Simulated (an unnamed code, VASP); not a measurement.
# MnSO4 in two plane-wave programs, part 2 of 2

Aim: how closely do two programs agree when they are given the same cell, functional and k mesh? The cell is taken from a series of runs on this material, whose earlier steps may have relaxed, scaled, displaced or heated it; both programs get it as it stands.

VASP 6.6.1 and the unnamed code.

So far: The structure; the unnamed code: single point, B3LYP.

### Step 3. VASP: single point, B3LYP

Level of this step: B3LYP, spin-polarised from a ferromagnetic start; plane waves and PAW (Mn_pv, S, O) (VASP).

The same cell, functional (in two slightly different forms), mesh and smearing now go to VASP, with its own data sets.

Lines of VASP's logs that name or quote its potential files are left out.

The run reads the wave functions of an earlier VASP run, which isn't shown here.

Input file INCAR:

```
SYSTEM = MnSO4
PREC = Accurate
ENCUT = 520
EDIFF = 1E-06
NELM = 100
ISMEAR = -1
SIGMA = 0.02
LREAL = .FALSE.
ALGO = Normal
LHFCALC = .TRUE.
AEXX = 0.2
GGA = B3
AGGAX = 0.72
AGGAC = 0.81
ALDAC = 0.19
LASPH = .TRUE.
NBANDS = 67
ISPIN = 2
MAGMOM = 4.24 4.24 0.01 0.01 0.05 0.05 0.05 0.05 0.03 0.03 0.03 0.03
LMAXMIX = 4
PRECFOCK = Fast
LORBIT = 11
LWAVE = .FALSE.
LCHARG = .FALSE.
KPAR = 4
NCORE = 4
ISIF = 2
```

Input file POSCAR:

```
MnSO4
1.0
    2.6335000000     -4.0230000000      0.0000000000
    2.6335000000      4.0230000000      0.0000000000
    0.0000000000      0.0000000000      6.8480000000
Mn S O
2 2 8
Direct
    0.0000000000      0.0000000000      0.5000000000
    0.0000000000      0.0000000000      0.0000000000
    0.3549465073      0.6450534927      0.7500000000
    0.6450534927      0.3549465073      0.2500000000
    0.3031308700      0.2323745020      0.2500000000
    0.6968691300      0.7676254980      0.7500000000
    0.2323745020      0.3031308700      0.7500000000
    0.7676254980      0.6968691300      0.2500000000
    0.7441004752      0.2558995248      0.4300074831
    0.2558995248      0.7441004752      0.9300074831
    0.2558995248      0.7441004752      0.5699925169
    0.7441004752      0.2558995248      0.0699925169
```

Input file KPOINTS:

```
Automatic mesh
0
Gamma
4 4 3
0 0 0
```

Potentials, in the order of the species: Mn_pv, S and O (PBE family, release 64).

Launch:

```
$ mpirun -np 16 vasp_std
```

Numbers of over 12 decimals in the logs are rounded to 6 here.

What it wrote:

```text
[banner, memory and clock lines left out]
running   16 mpi-ranks, on    1 nodes
 distrk:  each k-point on    4 cores,    4 groups
 distr:  one band on    4 cores,    1 groups

 POSCAR found type information on POSCAR MnS O
 POSCAR found :  3 types and      12 ions
|                                                                             |
|               ----> ADVICE to this user running VASP <----                  |
|                                                                             |
|     You enforced a specific xc type in the INCAR file but a different       |
|     [... a line on the potential file left out ...]
|     I HOPE YOU KNOW WHAT YOU ARE DOING!                                     |
|                                                                             |

 LDA part: xc-table for (Slater(with rela. corr.)+VWN3), standard interpolation
 found WAVECAR, reading the header
 POSCAR, INCAR and KPOINTS ok, starting setup
 FFT: planning ... GRIDC
 FFT: planning ... GRID_SOFT
 FFT: planning ... GRID
 reading WAVECAR
 the WAVECAR file was read successfully
 initial charge from wavefunction
 entering main loop
       N       E                     dE             d eps       ncg     rms          rms(c)
DAV:   1    -0.109698038268E+03   -0.10970E+03   -0.91704E-01  4587   0.813E+00    0.305E+00
DAV:   2    -0.109669789176E+03    0.28249E-01   -0.31808E-01  4249   0.274E+00    0.197E+00
DAV:   3    -0.109668317718E+03    0.14715E-02   -0.96865E-02  4496   0.131E+00    0.103E+00
DAV:   4    -0.109670407758E+03   -0.20900E-02   -0.49461E-03  4368   0.323E-01    0.707E-01
DAV:   5    -0.109669889582E+03    0.51818E-03   -0.90147E-04  4234   0.161E-01    0.416E-01
DAV:   6    -0.109669892420E+03   -0.28375E-05   -0.32874E-04  4376   0.830E-02    0.254E-01
DAV:   7    -0.109669877961E+03    0.14458E-04   -0.19448E-05  4368   0.278E-02    0.146E-01
DAV:   8    -0.109669873735E+03    0.42264E-05   -0.13339E-05  4328   0.180E-02    0.870E-02
DAV:   9    -0.109669873177E+03    0.55798E-06   -0.30737E-06  4040   0.945E-03
   1 F= -.10966987E+03 E0= -.10966987E+03  d E =-.170859E-12  mag=    10.0000
```

From OUTCAR (step 3):

```text
ion  position               nearest neighbor table
   1  0.000  0.000  0.500-   9 2.11  11 2.11   7 2.24   8 2.24   5 2.24   6 2.24
   2  0.000  0.000  0.000-  10 2.11  12 2.11   7 2.24   8 2.24   5 2.24   6 2.24
   3  0.355  0.645  0.750-  10 1.47  11 1.47   6 1.51   7 1.51
   4  0.645  0.355  0.250-   9 1.47  12 1.47   5 1.51   8 1.51
   5  0.303  0.232  0.250-   4 1.51   2 2.24   1 2.24
   6  0.697  0.768  0.750-   3 1.51   2 2.24   1 2.24
   7  0.232  0.303  0.750-   3 1.51   2 2.24   1 2.24
   8  0.768  0.697  0.250-   4 1.51   2 2.24   1 2.24
   9  0.744  0.256  0.430-   4 1.47   1 2.11
  10  0.256  0.744  0.930-   3 1.47   2 2.11
  11  0.256  0.744  0.570-   3 1.47   1 2.11
  12  0.744  0.256  0.070-   4 1.47   2 2.11

  LATTYP: Found a base centered orthorhombic cell.
 ALAT       =     5.2670000000
 B/A-ratio  =     1.5276248339
 C/A-ratio  =     1.3001708753

 Subroutine GETGRP returns: Found  8 space group operations
 (whereof  4 operations were pure point group operations)

The static configuration has the point symmetry C_2h.
 The point group associated with its full space group is D_2h.

 Found     14 irreducible k-points:

   k-points           NKPTS =     14   k-points in BZ     NKDIM =     48   number of bands    NBANDS=     67

   dimension x,y,z NGX =    36 NGY =   36 NGZ =   54
   dimension x,y,z NGXF=    72 NGYF=   72 NGZF=  108

   ENCUT  =  520.0 eV  38.22 Ry    6.18 a.u.   8.94  8.94 12.73*2*pi/ulx,y,z

   NELECT =      86.0000    total number of electrons

 k-points in reciprocal lattice and weights: Automatic mesh
   0.00000000  0.00000000  0.00000000       0.021
   0.25000000 -0.00000000  0.00000000       0.083
   0.50000000 -0.00000000  0.00000000       0.042
   0.25000000  0.25000000  0.00000000       0.042
   0.50000000  0.25000000  0.00000000       0.083
  -0.25000000  0.25000000  0.00000000       0.042
   0.50000000  0.50000000  0.00000000       0.021
   0.00000000  0.00000000  0.33333333       0.042
   0.25000000 -0.00000000  0.33333333       0.167
[...]
-0.25000000  0.25000000  0.33333333       0.083
   0.50000000  0.50000000  0.33333333       0.042

  exchange ACFDT corr.  =         0.00000000  see jH, gK, PRB 81, 115126

 average (electrostatic) potential at core
       1 -64.3118       2 -64.3118       3 -89.6041       4 -89.6041       5 -67.1834
       6 -67.1834       7 -67.1834       8 -67.1834       9 -66.9100      10 -66.9100
      11 -66.9100      12 -66.9100

 E-fermi :   2.9131

 spin component 1
 k-point     1 :       0.0000    0.0000    0.0000
  band No.  band energies     occupation
    ...
     44       0.4577      1.00000
     45       1.0443      1.00000
     46       1.3192      1.00000
     47       1.7790      1.00000
     48       1.9060      1.00000
     49       7.7295      0.00000
     50      10.5065      0.00000
     51      10.6285      0.00000
     52      11.5075      0.00000
     53      12.0906      0.00000
    ...

 k-point     2 :       0.2500   -0.0000    0.0000
  band No.  band energies     occupation
    ...
     44       0.7984      1.00000
     45       0.9769      1.00000
     46       1.3721      1.00000
     47       1.7473      1.00000
     48       1.8642      1.00000
     49       8.6755      0.00000
     50      10.8919      0.00000
     51      11.0390      0.00000
     52      11.6608      0.00000
     53      11.7304      0.00000
    ...

 k-point     3 :       0.5000   -0.0000    0.0000
  band No.  band energies     occupation
    ...
     44       0.6505      1.00000
     45       0.8856      1.00000
     46       1.0634      1.00000
     47       1.7704      1.00000
     48       2.2334      1.00000
     49      10.1926      0.00000
     50      10.3583      0.00000
     51      11.2459      0.00000
     52      11.5856      0.00000
     53      11.9549      0.00000
    ...

 k-point     4 :       0.2500    0.2500    0.0000
  band No.  band energies     occupation
    ...
     44       0.7166      1.00000
     45       0.7724      1.00000
     46       1.4913      1.00000
     47       1.6719      1.00000
     48       1.9464      1.00000
     49       9.9576      0.00000
     50      11.2211      0.00000
     51      11.3148      0.00000
     52      11.4112      0.00000
     53      11.6718      0.00000
    ...

 k-point     5 :       0.5000    0.2500    0.0000
  band No.  band energies     occupation
    ...
     44       0.8534      1.00000
     45       0.9633      1.00000
     46       1.4091      1.00000
     47       1.6126      1.00000
     48       2.2817      1.00000
     49      10.2121      0.00000
     50      10.2122      0.00000
     51      11.1483      0.00000
     52      11.2193      0.00000
     53      11.9284      0.00000
    ...

 k-point     6 :      -0.2500    0.2500    0.0000
  band No.  band energies     occupation
    ...
     44       0.8282      1.00000
     45       1.3258      1.00000
     46       1.3407      1.00000
     47       1.7628      1.00000
     48       1.9255      1.00000
     49       8.8195      0.00000
     50      10.3963      0.00000
     51      10.7225      0.00000
     52      10.9641      0.00000
     53      11.8964      0.00000
    ...

  Total       -0.0465765     -0.7621672     -1.9758507      0.0000000      0.0000000      0.0000000
  in kB       -0.5142811     -8.4155739    -21.8166271      0.0000000      0.0000000      0.0000000
  external PRESSURE =     -10.2488273 kB  Pullay stress =       0.0000000 kB

  energy-cutoff  :      520.00
  volume of cell :      145.10
      direct lattice vectors                 reciprocal lattice vectors
     2.633500000 -4.023000000  0.000000000     0.189861401 -0.124285359  0.000000000
     2.633500000  4.023000000  0.000000000     0.189861401  0.124285359  0.000000000
     0.000000000  0.000000000  6.848000000     0.000000000  0.000000000  0.146028037

 POSITION                                       TOTAL-FORCE (eV/Angst)
 -----------------------------------------------------------------------------------
      0.00000      0.00000      3.42400         0.000000     -0.000000     -0.000000
      0.00000      0.00000      0.00000         0.000000     -0.000000     -0.000000
      2.63350      1.16710      5.13600         0.000000     -0.020804     -0.000000
      2.63350     -1.16710      1.71200         0.000000      0.020804     -0.000000
      1.41025     -0.28465      1.71200         0.688592     -0.515635     -0.000000
      3.85675      0.28465      5.13600        -0.688592      0.515635     -0.000000
      1.41025      0.28465      5.13600         0.688592      0.515635     -0.000000
      3.85675     -0.28465      1.71200        -0.688592     -0.515635     -0.000000
      2.63350     -1.96403      2.94469         0.000000      0.466416     -0.885555
      2.63350      1.96403      6.36869         0.000000     -0.466416     -0.885555
      2.63350      1.96403      3.90331         0.000000     -0.466416      0.885555
      2.63350     -1.96403      0.47931         0.000000      0.466416      0.885555
 -----------------------------------------------------------------------------------
    total drift:                                0.000000     -0.000000      0.000000

  FREE ENERGIE OF THE ION-ELECTRON SYSTEM (eV)
  ---------------------------------------------------
  free  energy   TOTEN  =      -109.6698731771 eV

  energy  without entropy=     -109.6698731771  energy(sigma->0) =     -109.66987318

 total charge
# of ion       s       p       d       tot
------------------------------------------
    1        0.160   6.142   4.927  11.228
    2        0.160   6.142   4.927  11.228
    3        1.219   2.244   0.000   3.463
    4        1.219   2.244   0.000   3.463
    5        1.568   3.614   0.000   5.182
    6        1.568   3.614   0.000   5.182
    7        1.568   3.614   0.000   5.182
    8        1.568   3.614   0.000   5.182
    9        1.576   3.629   0.000   5.205
   10        1.576   3.629   0.000   5.205
   11        1.576   3.629   0.000   5.205
   12        1.576   3.629   0.000   5.205
--------------------------------------------------
tot         15.335  45.743   9.853  70.932

 magnetization (x)
# of ion       s       p       d       tot
------------------------------------------
    1        0.013   0.010   4.584   4.608
    2        0.013   0.010   4.584   4.608
    3        0.006   0.016   0.000   0.022
    4        0.006   0.016   0.000   0.022
    5        0.009   0.040   0.000   0.049
    6        0.009   0.040   0.000   0.049
    7        0.009   0.040   0.000   0.049
    8        0.009   0.040   0.000   0.049
    9        0.006   0.021   0.000   0.027
   10        0.006   0.021   0.000   0.027
   11        0.006   0.021   0.000   0.027
   12        0.006   0.021   0.000   0.027
--------------------------------------------------
tot          0.098   0.296   9.169   9.563

[... 6 further parts left out ...]
```

The magnetic state follows from one typed start and may not be the lowest.

### Step 4. Comparison

Known differences besides the potentials themselves: exact exchange at q = 0 is treated differently, which shows on coarse meshes; VASP keeps PBE cores, the unnamed code makes them for the functional; the data sets hold 90 valence electrons in the unnamed code (on its default PAW (the set named soft_2) files) and 86 in VASP; the cutoff is 420 eV in the unnamed code and 520 eV in VASP; VASP's log shows a relativistic correction to its local exchange, the unnamed code's none; VASP takes a coarser grid for exact exchange (PRECFOCK = Fast); site moments are counted in spheres of each program's own size. Total energies have different zeros and are not compared.

The two programs side by side:

| quantity | unnamed code | VASP | difference |
| --- | --- | --- | --- |
| gap on the k mesh (eV) | 4.665 | 4.689 | -0.023 |
| total moment (μB) | 10.00 | 10.00 | 0.00 |
| moment on Mn1 (μB) | 4.24 | 4.61 | -0.37 |
| moment on Mn2 (μB) | 4.24 | 4.61 | -0.37 |

A gap on the mesh is an upper bound, since the band edges may lie between its points.

### Step 5. Results

```json
{"difference in gap on the k mesh (single point, B3LYP)": "-0.023 eV"}
```

In words: The difference in gap on the k mesh is -0.023 eV (single point, B3LYP), within the 0.08 eV picked in this series as the mark of a large difference. The data sets hold unlike numbers of valence electrons (90 in the unnamed code and 86 in VASP), so part of the differences may come from the potentials. Such differences can come from data sets, numerical settings and the points named under the comparisons, not from the functional's error against experiment.

[Lines on the potential files, build, host, timing and source positions are cut from VASP's logs without a mark.]

[Logs are printed without paths, hosts, clocks, repeated set-up lines and the standing remarks that a program may print on its own settings, such as how far it seeks lower states.]

[Hosts, paths, dates, database ids (printed as entryN), source tags and the programs' standing remarks are cut or masked in the printed files.]

[VASP runs that did not converge can be left out without a line of their own.]
